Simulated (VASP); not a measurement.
# LiGa (Fd-3m) in VASP: further runs, part 2 of 2

VASP 6.6.1.

### 3 Single point, PBEsol

This run uses another cell than the first one, of 14.09 Å³/atom, 1.021 times its volume.

INCAR reads:

```
SYSTEM = LiGa
  ALGO = Normal
  EDIFF = 1E-6
  ENCUT = 520
  GGA = PS
  ISIF = 2
  ISMEAR = 0
  LASPH = .TRUE.
  LCHARG = .FALSE.
  LREAL = .FALSE.
  LWAVE = .FALSE.
  NBANDS = 24
  NELM = 80
  PREC = Accurate
  SIGMA = 0.3
```

KPOINTS reads:

```
k-points
0
G
  7 7 7
  0 0 0
```

POSCAR reads:

```
LiGa
1.0
    0.0000000000      3.0428124573      3.0428124573
    3.0428124573      0.0000000000      3.0428124573
    3.0428124573      3.0428124573      0.0000000000
Li Ga
2 2
Direct
    0.5000000000      0.5000000000      0.5000000000
    0.7500000000      0.7500000000      0.7500000000
    0.0000000000      0.0000000000      0.0000000000
    0.2500000000      0.2500000000      0.2500000000
```

Potentials or basis: VASP PAW PBE potentials, release 64 (Li_sv, Ga_d).

On the command line:

```bash
$ cat potpaw_PBE.64/Li_sv/POTCAR potpaw_PBE.64/Ga_d/POTCAR > POTCAR
$ mpirun -np 1 vasp_std > vasp.out
```

OUTCAR:

```text
SYSTEM = LiGa
   EDIFF = 1E-6
   ENCUT = 520
   GGA = PS
   ISIF = 2
   ISMEAR = 0
   LASPH = .TRUE.
   LREAL = .FALSE.
   NELM = 80
   PREC = Accurate

 ion  position               nearest neighbor table
   1  0.500  0.500  0.500-   4 2.64   4 2.64   4 2.64   4 2.64
   2  0.750  0.750  0.750-   3 2.64   3 2.64   3 2.64   3 2.64
   3  0.000  0.000  0.000-   2 2.64   2 2.64   2 2.64   2 2.64   4 2.64   4 2.64   4 2.64   4 2.64

   4  0.250  0.250  0.250-   3 2.64   3 2.64   3 2.64   1 2.64   3 2.64   1 2.64   1 2.64   1 2.64

  LATTYP: Found a face centered cubic cell.
 ALAT       =     6.0856249146

  Lattice vectors:

 A1 = (   0.0000000000,   3.0428124573,   3.0428124573)
 A2 = (   3.0428124573,   0.0000000000,   3.0428124573)
 A3 = (   3.0428124573,   3.0428124573,   0.0000000000)

Analysis of symmetry for initial positions (statically):
=====================================================================
 Subroutine PRICEL returns:
 Original cell was already a primitive cell.

 Routine SETGRP: Setting up the symmetry group for a
[... 166 lines left out ...]
  free energy    TOTEN  =       -11.98341137 eV

  energy without entropy =      -11.94909521  energy(sigma->0) =      -11.96625329

 E-fermi :   5.7304     XC(G=0): -10.4291

 val. band max:        5.5060792519   @ k =   0.1429   0.0000   0.0000
 cond. band min:       5.7930727715   @ k =  -0.1429   0.1429   0.0000
 fundamental gap:      0.2869935196
 Fermi energy:         5.7304471825

 k-point     1 :       0.0000    0.0000    0.0000
  band No.  band energies     occupation
      1     -40.8887      2.00000
      2     -40.8234      2.00000
      3      -9.8793      2.00000
      4      -9.8793      2.00000
      5      -9.8793      2.00000
      6      -9.8541      2.00000
[... 529 lines left out ...]
     23      14.1884      0.00000
     24      15.9637      0.00000

------------------------ aborting loop because EDIFF is reached ----------------------------------------

  FORCE on cell =-STRESS in cart. coord.  units (eV):
  Direction    XX          YY          ZZ          XY          YZ          ZX
  --------------------------------------------------------------------------------------
  -------------------------------------------------------------------------------------
  Total        0.5996386      0.5996386      0.5996386      0.0000000     -0.0000000      0.0000000
  in kB       17.0507937     17.0507937     17.0507937      0.0000000     -0.0000000      0.0000000
  external PRESSURE =      17.0507937 kB  Pullay stress =       0.0000000 kB

 VOLUME and BASIS-vectors are now :
 -----------------------------------------------------------------------------
  energy-cutoff  :      520.00
  volume of cell :       56.35
      direct lattice vectors                 reciprocal lattice vectors
     0.000000000  3.042812457  3.042812457    -0.164321662  0.164321662  0.164321662
     3.042812457  0.000000000  3.042812457     0.164321662 -0.164321662  0.164321662
     3.042812457  3.042812457  0.000000000     0.164321662  0.164321662 -0.164321662

 POSITION                                       TOTAL-FORCE (eV/Angst)
 -----------------------------------------------------------------------------------
      3.04281      3.04281      3.04281        -0.000000     -0.000000     -0.000000
      4.56422      4.56422      4.56422         0.000000      0.000000      0.000000
      0.00000      0.00000      0.00000         0.000000      0.000000      0.000000
      1.52141      1.52141      1.52141        -0.000000     -0.000000     -0.000000
 -----------------------------------------------------------------------------------
    total drift:                               -0.000000      0.000000      0.000000

  FREE ENERGIE OF THE ION-ELECTRON SYSTEM (eV)
  ---------------------------------------------------
  free  energy   TOTEN  =       -11.9834113706 eV

  energy  without entropy=      -11.9490952086  energy(sigma->0) =      -11.96625329
```

stdout:

```text
POSCAR found type information on POSCAR LiGa
 POSCAR found :  2 types and       4 ions
 scaLAPACK will be used
 -----------------------------------------------------------------------------
|                                                                             |
|                                                                             |
|     You enforced a specific xc type in the INCAR file but a different       |
|     I HOPE YOU KNOW WHAT YOU ARE DOING!                                     |
|                                                                             |
 -----------------------------------------------------------------------------

 LDA part: xc-table for (Slater+PW92), standard interpolation
 POSCAR, INCAR and KPOINTS ok, starting setup
 FFT: planning ... GRIDC
 FFT: planning ... GRID_SOFT
 FFT: planning ... GRID
 WAVECAR not read
 entering main loop
```

It took 16 s on 1 thread of Intel Xeon 6975P-C, shared host; peak memory 0.18 GiB.

Results:

- Free energy: -11.9834 eV
- Band gap on the k mesh: none (metal or under the smearing width)

Levels at points of the mesh, in eV from the Fermi level:
```
           k point  band 13  band 14  band 15  band 16  band 17  band 18  band 19  band 20
(0.00, 0.00, 0.00)   -10.75     0.52     0.52     0.52     0.97     1.04     1.04     1.04
```

Caveat: the cutoff is under 1.25 times the usual one of these potentials, so pressure, stress and relaxed cells hold a basis-set (Pulay) error; the PAW data sets were made with another functional, which shifts forces and pressure a little.

### 4 Single point, PBEsol

This run uses another cell than the first one, of 14.38 Å³/atom, 1.043 times its volume.

INCAR reads:

```
  PREC = Accurate
  ENCUT = 520
  EDIFF = 1E-7
  ISMEAR = 0
  SIGMA = 0.3
  LREAL = False
  LASPH = True
  NELM = 100
  ALGO = Normal
  ISIF = 2
  LWAVE = False
  LCHARG = True
  GGA = PS
  LELF = True
  LVHAR = True
  NBANDS = 24
```

KPOINTS reads:

```
regular mesh
0
Gamma
  7 7 7
```

POSCAR reads:

```
LiGa
1.0
    0.0000000000      3.0637980340      3.0637980340
    3.0637980340      0.0000000000      3.0637980340
    3.0637980340      3.0637980340      0.0000000000
Li Ga
2 2
Direct
    0.5000000000      0.5000000000      0.5000000000
    0.7500000000      0.7500000000      0.7500000000
    0.0000000000      0.0000000000      0.0000000000
    0.2500000000      0.2500000000      0.2500000000
```

On the command line:

```bash
$ cat potpaw_PBE.64/Li_sv/POTCAR potpaw_PBE.64/Ga_d/POTCAR > POTCAR
$ mpirun -np 1 vasp_std > vasp.out
```

It took 19 s on 1 thread of Intel Xeon 6975P-C, shared host; peak memory 0.18 GiB.

The run converged. Its results:

```yaml
Free_energy: -11.9928 eV
Band_gap_on_the_k_mesh: none (metal or under the smearing width)
```

Levels at points of the mesh, in eV from the Fermi level:
```csv
k point,band 14,band 15,band 16,band 17,band 18,band 19
"(0.00, 0.00, 0.00)",0.54,0.54,0.54,0.83,1.06,1.06
```

Caveat: the cutoff is under 1.25 times the usual one of these potentials, so pressure, stress and relaxed cells hold a basis-set (Pulay) error; the PAW data sets were made with another functional, which shifts forces and pressure a little.

### 5 Single point, PBEsol

This run uses another cell than the first one, of 14.67 Å³/atom, 1.064 times its volume.

INCAR reads:

```
  ALGO = Normal
  EDIFF = 1E-6
  ENCUT = 520
  GGA = PS
  ISIF = 2
  ISMEAR = 0
  LASPH = T
  LCHARG = F
  LREAL = F
  LWAVE = F
  NBANDS = 24
  NELM = 80
  PREC = Accurate
  SIGMA = 0.3
```

KPOINTS reads:

```
k-points
0
Gamma
  7 7 7
```

POSCAR reads:

```
LiGa
1.0
    0.0000000000      3.0845000000      3.0845000000
    3.0845000000      0.0000000000      3.0845000000
    3.0845000000      3.0845000000      0.0000000000
Li Ga
2 2
Direct
    0.5000000000      0.5000000000      0.5000000000
    0.7500000000      0.7500000000      0.7500000000
    0.0000000000      0.0000000000      0.0000000000
    0.2500000000      0.2500000000      0.2500000000
```

On the command line:

```bash
$ cat potpaw_PBE.64/Li_sv/POTCAR potpaw_PBE.64/Ga_d/POTCAR > POTCAR
$ mpirun -np 1 vasp_std > vasp.out
```

It took 16 s on 1 thread of Intel Xeon 6975P-C, shared host; peak memory 0.18 GiB.

Results (log left out):

```yaml
Free_energy: -11.9946 eV
Band_gap_on_the_k_mesh: none (metal or under the smearing width)
```

Levels at points of the mesh, in eV from the Fermi level:
| k point | band 13 | band 14 | band 15 | band 16 | band 17 | band 18 | band 19 | band 20 |
| --- | --- | --- | --- | --- | --- | --- | --- | --- |
| (0.00, 0.00, 0.00) | -10.46 | 0.56 | 0.56 | 0.56 | 0.70 | 1.09 | 1.09 | 1.09 |

Caveat: the cutoff is under 1.25 times the usual one of these potentials, so pressure, stress and relaxed cells hold a basis-set (Pulay) error; the PAW data sets were made with another functional, which shifts forces and pressure a little.

### 6 Overview

```csv
cell,gap on the mesh (eV)
"Fd-3m, 13.79 Å³/atom",none
"Fd-3m, 14.09 Å³/atom",none
"Fd-3m, 14.38 Å³/atom",none
"Fd-3m, 14.67 Å³/atom",none
```

Alike in all rows: task single point; level PBEsol; potentials or basis VASP PAW PBE potentials, release 64 (Li_sv, Ga_d); no spin polarisation; k mesh 7 × 7 × 7; cutoff (eV) 520; smearing gaussian 0.3 eV.

Every run on the cell as given and a fine mesh finds a metal.

Caveats: the cutoff is under 1.25 times the usual one of these potentials, so pressure, stress and relaxed cells hold a basis-set (Pulay) error; the PAW data sets were made with another functional, which shifts forces and pressure a little.

Total energies depend on the potentials used, so only differences within one code and one set of settings carry meaning.
